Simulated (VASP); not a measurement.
# BePd (Pm-3m) in VASP: further runs

BePd is run at these levels: PBEsol; tasks: single point.

Everything below comes from runs of VASP 6.6.1. Logs are shortened: lines on timing, memory, paths and dates and some standing lists are left out, and cuts for length are marked.

## 1. The cell of the first run

It takes space group Pm-3m (No. 221, cubic). The conventional cell has a = 2.813 Å, b = 2.813 Å, c = 2.813 Å, α = 90.00°, β = 90.00°, γ = 90.00°. Be (site symmetry m-3m) has 8 Pd at 2.44 Å and 6 Be at 2.81 Å within 3.2 Å. Within 3.2 Å of Pd (site symmetry m-3m) lie 8 Be at 2.44 Å and 6 Pd at 2.81 Å.

## 2. Single point, PBEsol, collinear spin

The input, INCAR:

```
ALGO = Normal
EDIFF = 1E-6
ENCUT = 520
GGA = PS
ISIF = 2
ISMEAR = -1
ISPIN = 2
LASPH = T
LCHARG = F
LMAXMIX = 4
LORBIT = 11
LREAL = F
LWAVE = F
MAGMOM = 0 0.3
NBANDS = 17
NELM = 150
NUPDOWN = 0.3
PREC = Accurate
SIGMA = 0.05
```

The input, KPOINTS:

```
k-points
0
Gamma
  14 14 14
```

The input, POSCAR:

```
BePd
1.0
    2.8130000000      0.0000000000      0.0000000000
    0.0000000000      2.8130000000      0.0000000000
    0.0000000000      0.0000000000      2.8130000000
Be Pd
1 1
Direct
    0.0000000000      0.0000000000      0.0000000000
    0.5000000000      0.5000000000      0.5000000000
```

Potentials or basis: VASP PAW PBE potentials, release 64 (Be, Pd).

Command:

```sh
> cat potpaw_PBE.64/Be/POTCAR potpaw_PBE.64/Pd/POTCAR > POTCAR
> mpirun -np 1 vasp_std > vasp.out
```

OUTCAR:

```text
EDIFF = 1E-6
   ENCUT = 520
   GGA = PS
   ISIF = 2
   ISMEAR = -1
   ISPIN = 2
   LASPH = T
   LORBIT = 11
   LREAL = F
   NELM = 150
   NUPDOWN = 0.3
   PREC = Accurate

 ion  position               nearest neighbor table
   1  0.000  0.000  0.000-   2 2.44   2 2.44   2 2.44   2 2.44   2 2.44   2 2.44   2 2.44   2 2.44

   2  0.500  0.500  0.500-   1 2.44   1 2.44   1 2.44   1 2.44   1 2.44   1 2.44   1 2.44   1 2.44

  LATTYP: Found a simple cubic cell.
 ALAT       =     2.8130000000

  Lattice vectors:

 A1 = (   2.8130000000,   0.0000000000,   0.0000000000)
 A2 = (   0.0000000000,   2.8130000000,   0.0000000000)
 A3 = (   0.0000000000,   0.0000000000,   2.8130000000)

Analysis of symmetry for initial positions (statically):
=====================================================================
 Subroutine PRICEL returns:
 Original cell was already a primitive cell.

 Routine SETGRP: Setting up the symmetry group for a
 simple cubic supercell.

 Subroutine GETGRP returns: Found 48 space group operations
 (whereof 48 operations were pure point group operations)
 out of a pool of 48 trial point group operations.

The static configuration has the point symmetry O_h .

Analysis of symmetry for dynamics (positions and initial velocities):
=====================================================================
 Subroutine PRICEL returns:
 Original cell was already a primitive cell.

 Routine SETGRP: Setting up the symmetry group for a
 simple cubic supercell.

 Subroutine GETGRP returns: Found 48 space group operations
 (whereof 48 operations were pure point group operations)
 out of a pool of 48 trial point group operations.

The dynamic configuration has the point symmetry O_h .

Analysis of structural, dynamic, and magnetic symmetry:
=====================================================================
 Subroutine PRICEL returns:
 Original cell was already a primitive cell.

 Routine SETGRP: Setting up the symmetry group for a
 simple cubic supercell.

 Subroutine GETGRP returns: Found 48 space group operations
 (whereof 48 operations were pure point group operations)
 out of a pool of 48 trial point group operations.

The overall configuration has the point symmetry O_h .

 Subroutine INISYM returns: Found 48 space group operations
 (whereof 48 operations are pure point group operations),
 and found     1 'primitive' translations

----------------------------------------------------------------------------------------

                                     Primitive cell

  volume of cell :      22.2592

  direct lattice vectors                    reciprocal lattice vectors
     2.813000000  0.000000000  0.000000000     0.355492357  0.000000000  0.000000000
     0.000000000  2.813000000  0.000000000     0.000000000  0.355492357  0.000000000
     0.000000000  0.000000000  2.813000000     0.000000000  0.000000000  0.355492357

  length of vectors
     2.813000000  2.813000000  2.813000000     0.355492357  0.355492357  0.355492357

  position of ions in fractional coordinates (direct lattice)
     0.000000000  0.000000000  0.000000000
     0.500000000  0.500000000  0.500000000

  ion indices of the primitive-cell ions
   primitive index   ion index
                 1           1
                 2           2

----------------------------------------------------------------------------------------

 KPOINTS: k-points

Automatic generation of k-mesh.
 Grid dimensions read from file:
 generate k-points for:   14   14   14

 Generating k-lattice:

  Cartesian coordinates                     Fractional coordinates (reciprocal lattice)
     0.025392311  0.000000000  0.000000000     0.071428571  0.000000000  0.000000000
     0.000000000  0.025392311  0.000000000     0.000000000  0.071428571  0.000000000
     0.000000000  0.000000000  0.025392311     0.000000000  0.000000000  0.071428571

  Length of vectors
     0.025392311  0.025392311  0.025392311

  Shift w.r.t. Gamma in fractional coordinates (k-lattice)
     0.000000000  0.000000000  0.000000000

 Subroutine IBZKPT returns following result:
 ===========================================

 Found    120 irreducible k-points:

 Following reciprocal coordinates:
            Coordinates               Weight
  0.000000  0.000000  0.000000      1.000000
  0.071429  0.000000  0.000000      6.000000
  0.142857  0.000000  0.000000      6.000000
  0.214286  0.000000  0.000000      6.000000
  0.285714  0.000000  0.000000      6.000000
  0.357143  0.000000  0.000000      6.000000
[... 16 lines left out ...]
  0.285714  0.214286  0.000000     24.000000
  0.357143  0.214286  0.000000     24.000000
 [... further k-points ...]
   k-points           NKPTS =    120   k-points in BZ     NKDIM =    120   number of bands    NBANDS=     17
   number of dos      NEDOS =    301   number of ions     NIONS =      2
   total plane-waves  NPLWV =  13824
   dimension x,y,z NGX =    24 NGY =   24 NGZ =   24
   dimension x,y,z NGXF=    48 NGYF=   48 NGZF=   48
   ions per type =               1   1
   NGX,Y,Z   is equivalent  to a cutoff of  14.18, 14.18, 14.18 a.u.
   NGXF,Y,Z  is equivalent  to a cutoff of  28.37, 28.37, 28.37 a.u.
 SYSTEM =  unknown system
   PREC   = accura    normal or accurate (medium, high low for compatibility)
   ISTART =      0    job   : 0-new  1-cont  2-samecut
   ICHARG =      2    charge: 1-file 2-atom 10-const
   ISPIN  =      2    spin polarized calculation?
   LNONCOLLINEAR =      F non collinear calculations
   LSORBIT =      F    spin-orbit coupling
   LASPH  =      T    aspherical Exc in radial PAW
   ENCUT  =  520.0 eV  38.22 Ry    6.18 a.u.   5.23  5.23  5.23*2*pi/ulx,y,z
   NELM   =    150;   NELMIN=  2; NELMDL= -5     # of ELM steps
   EDIFF  = 0.1E-05   stopping-criterion for ELM
   LREAL  =      F    real-space projection
   EDIFFG = 0.1E-04   stopping-criterion for IOM
   NSW    =      0    number of steps for IOM
   IBRION =     -1    ionic relax: 0-MD 1-quasi-New 2-CG
   NFREE  =      0    steps in history (QN), initial steepest desc. (CG)
   ISIF   =      2    stress and relaxation
   ISYM   =      2    0-nonsym 1-usesym 2-fastsym
   POTIM  = 0.5000    time-step for ionic-motion
   TEBEG  =    0.0;   TEEND  =   0.0 temperature during run
   PSTRESS=    0.0 pullay stress
   NELECT =      12.0000    total number of electrons
   NUPDOWN=       0.3000    fix difference up-down
   EMIN   =  10.00;   EMAX   =-10.00  energy-range for DOS
   EFERMI =   0.00;   METHOD = LEGACY
   ISMEAR =    -1;   SIGMA  =   0.05  broadening in eV -4-tet -1-fermi 0-gaus
   EFERMI_NEDOS =   21; number of points for ismear=-14 and -15
   IALGO  =     38    algorithm
   IMIX   =      4    mixing-type and parameters
     AMIX     =   0.40;   BMIX     =  1.00
     AMIX_MAG =   1.60;   BMIX_MAG =  1.00
  volume/ion in A,a.u.               =      11.13        75.11
  Fermi-wavevector in a.u.,A,eV,Ry     =   1.332393  2.517857 24.154012  1.775270
  Thomas-Fermi vector in A             =   2.461331
   LORBIT       =     11    0 simple, 1 ext, 2 COOP (PROOUT), +10 PAW based schemes
   GGA     = PS    functional components
   LHFCALC =     F    Hartree Fock is set to
   AEXX    =    0.0000 exact exchange contribution
   IVDW    =     0    specifies the selected vdW correction
   LEPSILON=     F    determine dielectric tensor
   LRPA    =     F    only Hartree local field effects (RPA)
 spin polarized calculation
  energy-cutoff  :      520.00
  volume of cell :       22.26
 maximum number of plane-waves:       624
 NGX is ok and might be reduce to    24
   NGX = 11   NGY = 11   NGZ = 11

 number of electron      12.0000003 magnetization       0.3000000

 Free energy of the ion-electron system (eV)
  ---------------------------------------------------
  ext. energy  EPLUGINS =         0.00000000
  ---------------------------------------------------
  free energy    TOTEN  =       -11.15482967 eV

  energy without entropy =      -11.14965787  energy(sigma->0) =      -11.15224377

 E-fermi :   9.1628     XC(G=0): -12.5023

 val. band max:       10.0192844396   @ k =   0.4286   0.1429   0.0714
 cond. band min:       9.1770880250   @ k =   0.5000   0.4286   0.0714
 fundamental gap:     -0.8421964147
 Fermi energy:        10.0630140857

 spin component 1

 k-point     1 :       0.0000    0.0000    0.0000
  band No.  band energies     occupation
      1       0.0325      1.00000
      2       4.1125      1.00000
      3       4.1125      1.00000
      4       7.4194      1.00000
      5       7.4194      1.00000
      6       7.4194      1.00000
[... 9 lines left out ...]
     16      34.3939      0.00000
     17      34.8578      0.00000
[... 441 lines left out ...]
 k-point    24 :       0.3571    0.2143    0.0000
  band No.  band energies     occupation
      1       2.7291      1.00000
      2       4.3695      1.00000
      3       5.1701      1.00000
      4       6.2757      1.00000
      5       6.2848      1.00000
      6       7.0244      1.00000
[... 9 lines left out ...]
     16      33.3646      0.00000
     17      34.3457      0.00000

 [... further k-points ...]

 spin component 2

 k-point     1 :       0.0000    0.0000    0.0000
  band No.  band energies     occupation
      1       0.1626      1.00000
      2       4.2769      1.00000
      3       4.2769      1.00000
      4       7.5245      1.00000
      5       7.5245      1.00000
      6       7.5245      1.00000
[... 9 lines left out ...]
     16      34.6176      0.00000
     17      34.9790      0.00000
[... 441 lines left out ...]
 k-point    24 :       0.3571    0.2143    0.0000
  band No.  band energies     occupation
      1       2.8621      1.00000
      2       4.5083      1.00000
      3       5.3316      1.00000
      4       6.3833      1.00000
      5       6.4220      1.00000
      6       7.1298      1.00000
[... 9 lines left out ...]
     16      33.4941      0.00000
     17      34.6025      0.00000

 [... further k-points ...]
[... 5 lines left out ...]
  --------------------------------------------------------------------------------------
  -------------------------------------------------------------------------------------
  Total       -0.2967290     -0.2967290     -0.2967290     -0.0000000     -0.0000000     -0.0000000
  in kB      -21.3580417    -21.3580417    -21.3580417     -0.0000000     -0.0000000     -0.0000000
  external PRESSURE =     -21.3580417 kB  Pullay stress =       0.0000000 kB

 VOLUME and BASIS-vectors are now :
 -----------------------------------------------------------------------------
  energy-cutoff  :      520.00
  volume of cell :       22.26
      direct lattice vectors                 reciprocal lattice vectors
     2.813000000  0.000000000  0.000000000     0.355492357  0.000000000  0.000000000
     0.000000000  2.813000000  0.000000000     0.000000000  0.355492357  0.000000000
     0.000000000  0.000000000  2.813000000     0.000000000  0.000000000  0.355492357

 POSITION                                       TOTAL-FORCE (eV/Angst)
 -----------------------------------------------------------------------------------
      0.00000      0.00000      0.00000         0.000000      0.000000      0.000000
      1.40650      1.40650      1.40650         0.000000      0.000000      0.000000
 -----------------------------------------------------------------------------------
    total drift:                                0.000000     -0.000000     -0.000000

  FREE ENERGIE OF THE ION-ELECTRON SYSTEM (eV)
  ---------------------------------------------------
  free  energy   TOTEN  =       -11.1548296696 eV

  energy  without entropy=      -11.1496578676  energy(sigma->0) =      -11.15224377

 total charge

# of ion       s       p       d       tot
------------------------------------------
    1        0.396   0.580   0.000   0.976
    2        0.531   0.655   8.550   9.736
--------------------------------------------------
tot          0.928   1.234   8.550  10.712

 magnetization (x)

# of ion       s       p       d       tot
------------------------------------------
    1        0.004   0.041   0.000   0.046
    2        0.022   0.038   0.157   0.217
--------------------------------------------------
tot          0.026   0.080   0.157   0.263
```

Wall time 31 s (1 thread of Intel Xeon 6975P-C (Granite Rapids), shared host); peak memory 0.2 GiB.

What came out:

- Free energy: -11.1548 eV
- Pressure: -2.1 GPa
- Net moment: 0.30 μB per cell
- Site moments: Be +0.05; Pd +0.22 μB
- Valence electrons inside the program's atomic spheres: Be 0.98; Pd 9.74

Caveat: the PAW data sets were made with another functional, which shifts forces and pressure a little; the total moment is fixed, so each spin has its own Fermi level.

## 3. Single point, PBEsol, collinear spin

The input, INCAR:

```
PREC = Accurate
ENCUT = 520
EDIFF = 1E-6
ISMEAR = -1
SIGMA = 0.05
LREAL = False
LASPH = True
NELM = 150
ALGO = Normal
ISIF = 2
LWAVE = False
LCHARG = False
ISPIN = 2
MAGMOM = 0 1.2
LORBIT = 11
NUPDOWN = 1.2
LMAXMIX = 4
GGA = PS
NBANDS = 17
```

The input, KPOINTS:

```
Automatic mesh
0
Gamma
  14 14 14
```

POSCAR is that of step 2.

Potentials or basis: VASP PAW PBE potentials, release 64 (Be, Pd).

Command:

```sh
> cat potpaw_PBE.64/Be/POTCAR potpaw_PBE.64/Pd/POTCAR > POTCAR
> mpirun -np 1 vasp_std > vasp.out
```

Wall time 27 s (1 thread of Intel Xeon 6975P-C (Granite Rapids), shared host); peak memory 0.2 GiB.

The run converged. Its results:

| Item | Value |
| --- | --- |
| Free energy | -10.0605 eV |
| Pressure | 5.8 GPa |
| Net moment | 1.20 μB per cell |
| Site moments | Be +0.20; Pd +0.84 μB |
| Valence electrons inside the program's atomic spheres | Be 1.00; Pd 9.70 |

Caveat: the pressure is far from zero, so the cell isn’t at rest at this level; the potentials were made for another functional, which shifts forces and pressure; the total moment is fixed, so each spin has its own Fermi level.
